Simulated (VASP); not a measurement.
# CaSiB (P-6m2) in VASP: further runs

One crystal, CaSiB, is run at these levels: PBEsol; tasks: single point.

All numbers are computed with VASP 6.6.1; they aren't measurements. Logs are shortened: lines on timing, memory, paths and dates and some standing lists are left out, and cuts for length are marked.

### 1 The cell of the first run

Symmetry: P-6m2, No. 187, hexagonal system. The conventional cell has a = 4.013 Å, b = 4.013 Å, c = 4.244 Å, α = 90.00°, β = 90.00°, γ = 120.00°. Around Ca (site symmetry -6m2) lie 6 Si at 3.14 Å and 6 B at 3.14 Å. B (site symmetry -6m2) is surrounded by 3 Si at 2.32 Å. Si (site symmetry -6m2) is surrounded by 3 B at 2.32 Å.

The cell comes from a database or a generator and needn't be the stable form of this composition.

### 2 Single point, PBEsol (Ga replaced by B, lengths x 0.944, strained and moved within the space group)

INCAR

```
PREC     = Accurate       # precision mode
ENCUT    = 520            # plane-wave cutoff, eV
EDIFF    = 1E-7           # SCF threshold, eV
ISMEAR   = 0              # smearing method
SIGMA    = 0.1            # smearing width, eV
LREAL    = False          # projectors in reciprocal space
LASPH    = True           # aspherical terms in the spheres
NELM     = 100            # most SCF steps
ALGO     = Normal         # electronic algorithm
ISIF     = 2              # what is computed and relaxed
LWAVE    = False          # write WAVECAR
LCHARG   = False          # write CHGCAR
GGA      = PS             # functional
NBANDS   = 16             # bands
```

KPOINTS

```
regular mesh
0
Gamma
  6 6 4
```

POSCAR

```
CaSiB
1.0
    4.0130912041      0.0000000000      0.0000000000
   -2.0065456020      3.4754389304      0.0000000000
    0.0000000000      0.0000000000      4.2442775944
Ca B Si
1 1 1
Direct
    0.6666666700      0.3333333300      0.0000000000
    0.0000000000      0.0000000000      0.5000000000
    0.3333333300      0.6666666700      0.5000000000
```

Potentials or basis: VASP PAW PBE potentials, release 64 (Ca_sv, B, Si).

Launch:

```console
$ cat potpaw_PBE.64/Ca_sv/POTCAR potpaw_PBE.64/B/POTCAR potpaw_PBE.64/Si/POTCAR > POTCAR
$ mpirun -np 1 vasp_std > vasp.out
```

OUTCAR:

```text
PREC = Accurate
   ENCUT = 520
   EDIFF = 1E-7
   ISMEAR = 0
   LREAL = False
   LASPH = True
   NELM = 100
   ISIF = 2
   GGA = PS

 ion  position               nearest neighbor table
   1  0.667  0.333  0.000-   3 3.14   3 3.14   3 3.14   3 3.14   3 3.14   3 3.14
   2  0.000  0.000  0.500-   3 2.32   3 2.32   3 2.32
   3  0.333  0.667  0.500-   2 2.32   2 2.32   2 2.32   1 3.14   1 3.14   1 3.14   1 3.14   1 3.14
                             1 3.14

  LATTYP: Found a hexagonal cell.
 ALAT       =     4.0130912041
 C/A-ratio  =     1.0576080579

  Lattice vectors:

 A1 = (   4.0130912041,   0.0000000000,   0.0000000000)
 A2 = (  -2.0065456020,   3.4754389304,   0.0000000000)
 A3 = (   0.0000000000,   0.0000000000,   4.2442775944)

Analysis of symmetry for initial positions (statically):
=====================================================================
 Subroutine PRICEL returns:
 Original cell was already a primitive cell.

 Routine SETGRP: Setting up the symmetry group for a
 hexagonal supercell.

 Subroutine GETGRP returns: Found 12 space group operations
 (whereof 12 operations were pure point group operations)
 out of a pool of 24 trial point group operations.

The static configuration has the point symmetry D_3h.

Analysis of symmetry for dynamics (positions and initial velocities):
=====================================================================
 Subroutine PRICEL returns:
 Original cell was already a primitive cell.

 Routine SETGRP: Setting up the symmetry group for a
 hexagonal supercell.

 Subroutine GETGRP returns: Found 12 space group operations
 (whereof 12 operations were pure point group operations)
 out of a pool of 24 trial point group operations.

The dynamic configuration has the point symmetry D_3h.

 Subroutine INISYM returns: Found 12 space group operations
 (whereof 12 operations are pure point group operations),
 and found     1 'primitive' translations

----------------------------------------------------------------------------------------

                                     Primitive cell

  volume of cell :      59.1960

  direct lattice vectors                    reciprocal lattice vectors
     4.013091204  0.000000000  0.000000000     0.249184469  0.143866720  0.000000000
    -2.006545602  3.475438930  0.000000000     0.000000000  0.287733440  0.000000000
     0.000000000  0.000000000  4.244277594     0.000000000  0.000000000  0.235611356

  length of vectors
     4.013091204  4.013091204  4.244277594     0.287733440  0.287733440  0.235611356

  position of ions in fractional coordinates (direct lattice)
     0.666666670  0.333333330  0.000000000
     0.000000000  0.000000000  0.500000000
     0.333333330  0.666666670  0.500000000

  ion indices of the primitive-cell ions
   primitive index   ion index
                 1           1
                 2           2
                 3           3

----------------------------------------------------------------------------------------

 KPOINTS: regular mesh

Automatic generation of k-mesh.
 Grid dimensions read from file:
 generate k-points for:    6    6    4

 Generating k-lattice:

  Cartesian coordinates                     Fractional coordinates (reciprocal lattice)
     0.041530745  0.023977787  0.000000000     0.166666667  0.000000000  0.000000000
     0.000000000  0.047955573  0.000000000     0.000000000  0.166666667  0.000000000
     0.000000000  0.000000000  0.058902839     0.000000000  0.000000000  0.250000000

  Length of vectors
     0.047955573  0.047955573  0.058902839

  Shift w.r.t. Gamma in fractional coordinates (k-lattice)
     0.000000000  0.000000000  0.000000000

 Subroutine IBZKPT returns following result:
 ===========================================

 Found     21 irreducible k-points:

 Following reciprocal coordinates:
            Coordinates               Weight
  0.000000  0.000000  0.000000      1.000000
  0.166667 -0.000000  0.000000      6.000000
  0.333333 -0.000000  0.000000      6.000000
  0.500000 -0.000000  0.000000      3.000000
  0.166667  0.166667  0.000000      6.000000
  0.333333  0.166667  0.000000     12.000000
[... 13 lines left out ...]
  0.333333  0.166667  0.500000     12.000000
  0.333333  0.333333  0.500000      2.000000
   k-points           NKPTS =     21   k-points in BZ     NKDIM =     21   number of bands    NBANDS=     16
   number of dos      NEDOS =    301   number of ions     NIONS =      3
   total plane-waves  NPLWV =  28800
   dimension x,y,z NGX =    30 NGY =   30 NGZ =   32
   dimension x,y,z NGXF=    60 NGYF=   60 NGZF=   64
   ions per type =               1   1   1
   NGX,Y,Z   is equivalent  to a cutoff of  12.43, 12.43, 12.53 a.u.
   NGXF,Y,Z  is equivalent  to a cutoff of  24.86, 24.86, 25.07 a.u.
 SYSTEM =  unknown system
   PREC   = accura    normal or accurate (medium, high low for compatibility)
   ISTART =      0    job   : 0-new  1-cont  2-samecut
   ICHARG =      2    charge: 1-file 2-atom 10-const
   ISPIN  =      1    spin polarized calculation?
   LNONCOLLINEAR =      F non collinear calculations
   LSORBIT =      F    spin-orbit coupling
   LASPH  =      T    aspherical Exc in radial PAW
   ENCUT  =  520.0 eV  38.22 Ry    6.18 a.u.   7.46  7.46  7.89*2*pi/ulx,y,z
   NELM   =    100;   NELMIN=  2; NELMDL= -5     # of ELM steps
   EDIFF  = 0.1E-06   stopping-criterion for ELM
   LREAL  =      F    real-space projection
   EDIFFG = 0.1E-05   stopping-criterion for IOM
   NSW    =      0    number of steps for IOM
   IBRION =     -1    ionic relax: 0-MD 1-quasi-New 2-CG
   NFREE  =      0    steps in history (QN), initial steepest desc. (CG)
   ISIF   =      2    stress and relaxation
   ISYM   =      2    0-nonsym 1-usesym 2-fastsym
   POTIM  = 0.5000    time-step for ionic-motion
   TEBEG  =    0.0;   TEEND  =   0.0 temperature during run
   PSTRESS=    0.0 pullay stress
   NELECT =      17.0000    total number of electrons
   NUPDOWN=      -1.0000    fix difference up-down
   EMIN   =  10.00;   EMAX   =-10.00  energy-range for DOS
   EFERMI =   0.00;   METHOD = LEGACY
   ISMEAR =     0;   SIGMA  =   0.10  broadening in eV -4-tet -1-fermi 0-gaus
   EFERMI_NEDOS =   21; number of points for ismear=-14 and -15
   IALGO  =     38    algorithm
   IMIX   =      4    mixing-type and parameters
     AMIX     =   0.40;   BMIX     =  1.00
     AMIX_MAG =   1.60;   BMIX_MAG =  1.00
  volume/ion in A,a.u.               =      19.73       133.16
  Fermi-wavevector in a.u.,A,eV,Ry     =   1.080091  2.041076 15.872507  1.166596
  Thomas-Fermi vector in A             =   2.216073
   LORBIT       =      0    0 simple, 1 ext, 2 COOP (PROOUT), +10 PAW based schemes
   GGA     = PS    functional components
   LHFCALC =     F    Hartree Fock is set to
   AEXX    =    0.0000 exact exchange contribution
   IVDW    =     0    specifies the selected vdW correction
   LEPSILON=     F    determine dielectric tensor
   LRPA    =     F    only Hartree local field effects (RPA)
 non-spin polarized calculation
 Gauss-broadening in eV      SIGMA  =   0.10
  energy-cutoff  :      520.00
  volume of cell :       59.20
 maximum number of plane-waves:      1660
 NGX is ok and might be reduce to    30
   NGX = 15   NGY = 15   NGZ = 15

 number of electron      17.0000001 magnetization

 Free energy of the ion-electron system (eV)
  ---------------------------------------------------
  ext. energy  EPLUGINS =         0.00000000
  ---------------------------------------------------
  free energy    TOTEN  =       -14.96777673 eV

  energy without entropy =      -14.96291650  energy(sigma->0) =      -14.96534661

 E-fermi :   4.1476     XC(G=0):  -9.6009

 val. band max:        4.0788715079   @ k =   0.0000   0.0000   0.0000
 cond. band min:       4.1877608487   @ k =   0.3333  -0.0000   0.2500
 fundamental gap:      0.1088893408
 Fermi energy:         4.1475615142

 k-point     1 :       0.0000    0.0000    0.0000
  band No.  band energies     occupation
      1     -36.3712      2.00000
      2     -17.5259      2.00000
      3     -17.4162      2.00000
      4     -17.4162      2.00000
      5      -6.0943      2.00000
      6       2.5021      2.00000
[... 8 lines left out ...]
     15       8.7595      0.00000
     16       8.7595      0.00000

 k-point     2 :       0.1667   -0.0000    0.0000
  band No.  band energies     occupation
      1     -36.3693      2.00000
      2     -17.5218      2.00000
      3     -17.4425      2.00000
      4     -17.4221      2.00000
      5      -5.7868      2.00000
      6       0.8781      2.00000
[... 8 lines left out ...]
     15       8.5079      0.00000
     16       9.0701      0.00000

 k-point     3 :       0.3333   -0.0000    0.0000
  band No.  band energies     occupation
      1     -36.3656      2.00000
      2     -17.5134      2.00000
      3     -17.4943      2.00000
      4     -17.4341      2.00000
      5      -4.9159      2.00000
      6      -1.2786      2.00000
[... 8 lines left out ...]
     15       9.2053      0.00000
     16       9.9758      0.00000

 k-point     4 :       0.5000   -0.0000    0.0000
  band No.  band energies     occupation
      1     -36.3638      2.00000
      2     -17.5198      2.00000
      3     -17.5092      2.00000
      4     -17.4400      2.00000
      5      -3.9906      2.00000
      6      -2.6492      2.00000
[... 8 lines left out ...]
     15       9.1201      0.00000
     16      10.8143      0.00000
[... 267 lines left out ...]
 k-point    19 :       0.1667    0.1667    0.5000
  band No.  band energies     occupation
      1     -36.3646      2.00000
      2     -17.5662      2.00000
      3     -17.4682      2.00000
      4     -17.4308      2.00000
      5      -4.7748      2.00000
      6      -0.2923      2.00000
[... 8 lines left out ...]
     15       9.7775      0.00000
     16       9.9847      0.00000

 k-point    20 :       0.3333    0.1667    0.5000
  band No.  band energies     occupation
      1     -36.3619      2.00000
      2     -17.5557      2.00000
      3     -17.4964      2.00000
      4     -17.4472      2.00000
      5      -3.9573      2.00000
      6      -1.8682      2.00000
[... 8 lines left out ...]
     15       9.3862      0.00000
     16       9.9972      0.00000

 k-point    21 :       0.3333    0.3333    0.5000
  band No.  band energies     occupation
      1     -36.3610      2.00000
      2     -17.5522      2.00000
      3     -17.4810      2.00000
      4     -17.4776      2.00000
      5      -3.3034      2.00000
      6      -2.5987      2.00000
[... 8 lines left out ...]
     15       9.4598      0.00000
     16       9.6964      0.00000

------------------------ aborting loop because EDIFF is reached ----------------------------------------

  FORCE on cell =-STRESS in cart. coord.  units (eV):
  Direction    XX          YY          ZZ          XY          YZ          ZX
  --------------------------------------------------------------------------------------
  -------------------------------------------------------------------------------------
  Total       -8.5176488     -8.5176488     -1.2438295     -0.0000000      0.0000000      0.0000000
  in kB     -230.5355138   -230.5355138    -33.6650262     -0.0000000      0.0000000      0.0000000
  external PRESSURE =    -164.9120179 kB  Pullay stress =       0.0000000 kB

 VOLUME and BASIS-vectors are now :
 -----------------------------------------------------------------------------
  energy-cutoff  :      520.00
  volume of cell :       59.20
      direct lattice vectors                 reciprocal lattice vectors
     4.013091204  0.000000000  0.000000000     0.249184469  0.143866720  0.000000000
    -2.006545602  3.475438930  0.000000000     0.000000000  0.287733440  0.000000000
     0.000000000  0.000000000  4.244277594     0.000000000  0.000000000  0.235611356

 POSITION                                       TOTAL-FORCE (eV/Angst)
 -----------------------------------------------------------------------------------
      2.00655      1.15848      0.00000        -0.000000      0.000000      0.000000
      0.00000      0.00000      2.12214         0.000000      0.000000      0.000000
     -0.00000      2.31696      2.12214         0.000000      0.000000      0.000000
 -----------------------------------------------------------------------------------
    total drift:                               -0.000017      0.000010      0.000000

  FREE ENERGIE OF THE ION-ELECTRON SYSTEM (eV)
  ---------------------------------------------------
  free  energy   TOTEN  =       -14.9677767275 eV

  energy  without entropy=      -14.9629165006  energy(sigma->0) =      -14.96534661
```

It took 21 s on 1 thread of AMD EPYC 7R13 (Zen 3), shared host; peak memory 0.15 GiB.

Results:

```yaml
Free_energy: -14.9678 eV
Pressure: -16.5 GPa
Band_gap_on_the_k_mesh: none (metal or under the smearing width)
```

Caveat: the k mesh is coarse (spacing up to 0.37 Å⁻¹), so the values aren't converged; so large a pressure means that the cell lies far from this level's equilibrium, or that cutoff or potentials fall short; the potentials were made for another functional, which shifts forces and pressure.

### 3 Single point, PBEsol (Ga replaced by B, lengths x 0.944, strained and moved within the space group)

INCAR

```
PREC = Accurate ; ENCUT = 520
EDIFF = 1E-6 ; ISMEAR = 0
SIGMA = 0.1 ; LREAL = False
LASPH = True ; NELM = 100
ALGO = Normal ; ISIF = 2
LWAVE = False ; LCHARG = True
GGA = PS ; LELF = True
LVHAR = True ; NBANDS = 16
```

KPOINTS

```
regular mesh
0
Gamma
  12 12 10
```

POSCAR is that of step 2.

Potentials or basis: VASP PAW PBE potentials, release 64 (Ca_sv, B, Si).

Launch:

```console
$ cat potpaw_PBE.64/Ca_sv/POTCAR potpaw_PBE.64/B/POTCAR potpaw_PBE.64/Si/POTCAR > POTCAR
$ mpirun -np 1 vasp_std > vasp.out
```

Run time: 79 s. Hardware: 1 thread of AMD EPYC 7R13 (Zen 3), shared host; peak memory 0.24 GiB.

The run converged. Its results:

| Property | Result |
| --- | --- |
| Free energy | -14.9633 eV |
| Pressure | -16.5 GPa |
| Band gap on the k mesh | none (metal or under the smearing width) |

Stress tensor (GPa, compression positive):
```
-22.71   0.00   0.00
  0.00 -22.71   0.00
  0.00   0.00  -3.94
```

Levels at points of the mesh, in eV from the Fermi level:
```tsv
k point	band 5	band 6	band 7	band 8	band 9	band 10	band 11	band 12	band 13	band 14
(0.00, 0.00, 0.00)	-10.41	-1.81	-1.69	-1.69	-0.24	0.63	2.47	2.47	4.02	4.02
(0.50, 0.00, 0.00)	-8.31	-6.97	-2.68	-1.20	-0.67	1.44	3.24	3.36	3.93	4.52
(0.00, 0.00, 0.50)	-9.79	-4.60	-1.26	-1.26	0.52	1.19	1.19	2.79	2.79	3.38
(0.50, 0.00, 0.50)	-8.23	-6.41	-2.90	-2.26	-1.47	0.68	4.16	4.86	4.92	4.96
```

Caveat: so large a pressure means that the cell lies far from this level's equilibrium, or that cutoff or potentials fall short; the potentials were made for another functional, which shifts forces and pressure.

### 4 Single point, PBEsol (Ga replaced by B, lengths x 0.944, strained and moved within the space group)

INCAR

```
SYSTEM = CaSiB
  PREC = Accurate
  ENCUT = 520
  EDIFF = 1E-6
  ISMEAR = 0
  SIGMA = 0.1
  LREAL = .FALSE.
  LASPH = .TRUE.
  NELM = 100
  ALGO = Normal
  ISIF = 2
  LWAVE = .FALSE.
  LCHARG = .TRUE.
  GGA = PS
  LELF = .TRUE.
  LVHAR = .TRUE.
  NBANDS = 16
```

KPOINTS

```
Automatic mesh
0
G
  12 12 10
  0 0 0
```

POSCAR

```
CaSiB
1.0
    3.9400899413      0.0000000000      0.0000000000
   -1.9700449706      3.4122179824      0.0000000000
    0.0000000000      0.0000000000      4.2908169126
Ca B Si
1 1 1
Direct
    0.6666666700      0.3333333300      0.0000000000
    0.0000000000      0.0000000000      0.5000000000
    0.3333333300      0.6666666700      0.5000000000
```

Launch:

```console
$ cat potpaw_PBE.64/Ca_sv/POTCAR potpaw_PBE.64/B/POTCAR potpaw_PBE.64/Si/POTCAR > POTCAR
$ mpirun -np 1 vasp_std > vasp.out
```

Run time: 62 s. Hardware: 1 thread of AMD EPYC 7R13 (Zen 3), shared host; peak memory 0.23 GiB.

The run converged. Its results:

- Free energy: -15.2416 eV
- Pressure: -15.7 GPa
- Band gap on the k mesh: none (metal or under the smearing width)

Stress tensor (GPa, compression positive):
```
-21.27   0.00   0.00
  0.00 -21.27   0.00
  0.00   0.00  -4.44
```

Levels at points of the mesh, in eV from the Fermi level:
```tsv
k point	band 4	band 5	band 6	band 7	band 8	band 9	band 10	band 11	band 12	band 13
(0.00, 0.00, 0.00)	-21.69	-10.61	-2.06	-1.67	-1.67	-0.15	0.75	2.60	2.60	4.04
(0.50, 0.00, 0.00)	-21.72	-8.40	-7.08	-2.72	-1.40	-0.60	1.34	3.16	3.33	3.84
(0.00, 0.00, 0.50)	-21.69	-10.01	-4.75	-1.27	-1.27	0.91	1.30	1.30	2.80	2.80
(0.50, 0.00, 0.50)	-21.72	-8.37	-6.54	-2.96	-2.29	-1.53	0.80	4.02	4.90	4.97
```

Caveat: so large a pressure means that the cell lies far from this level's equilibrium, or that cutoff or potentials fall short; the potentials were made for another functional, which shifts forces and pressure.
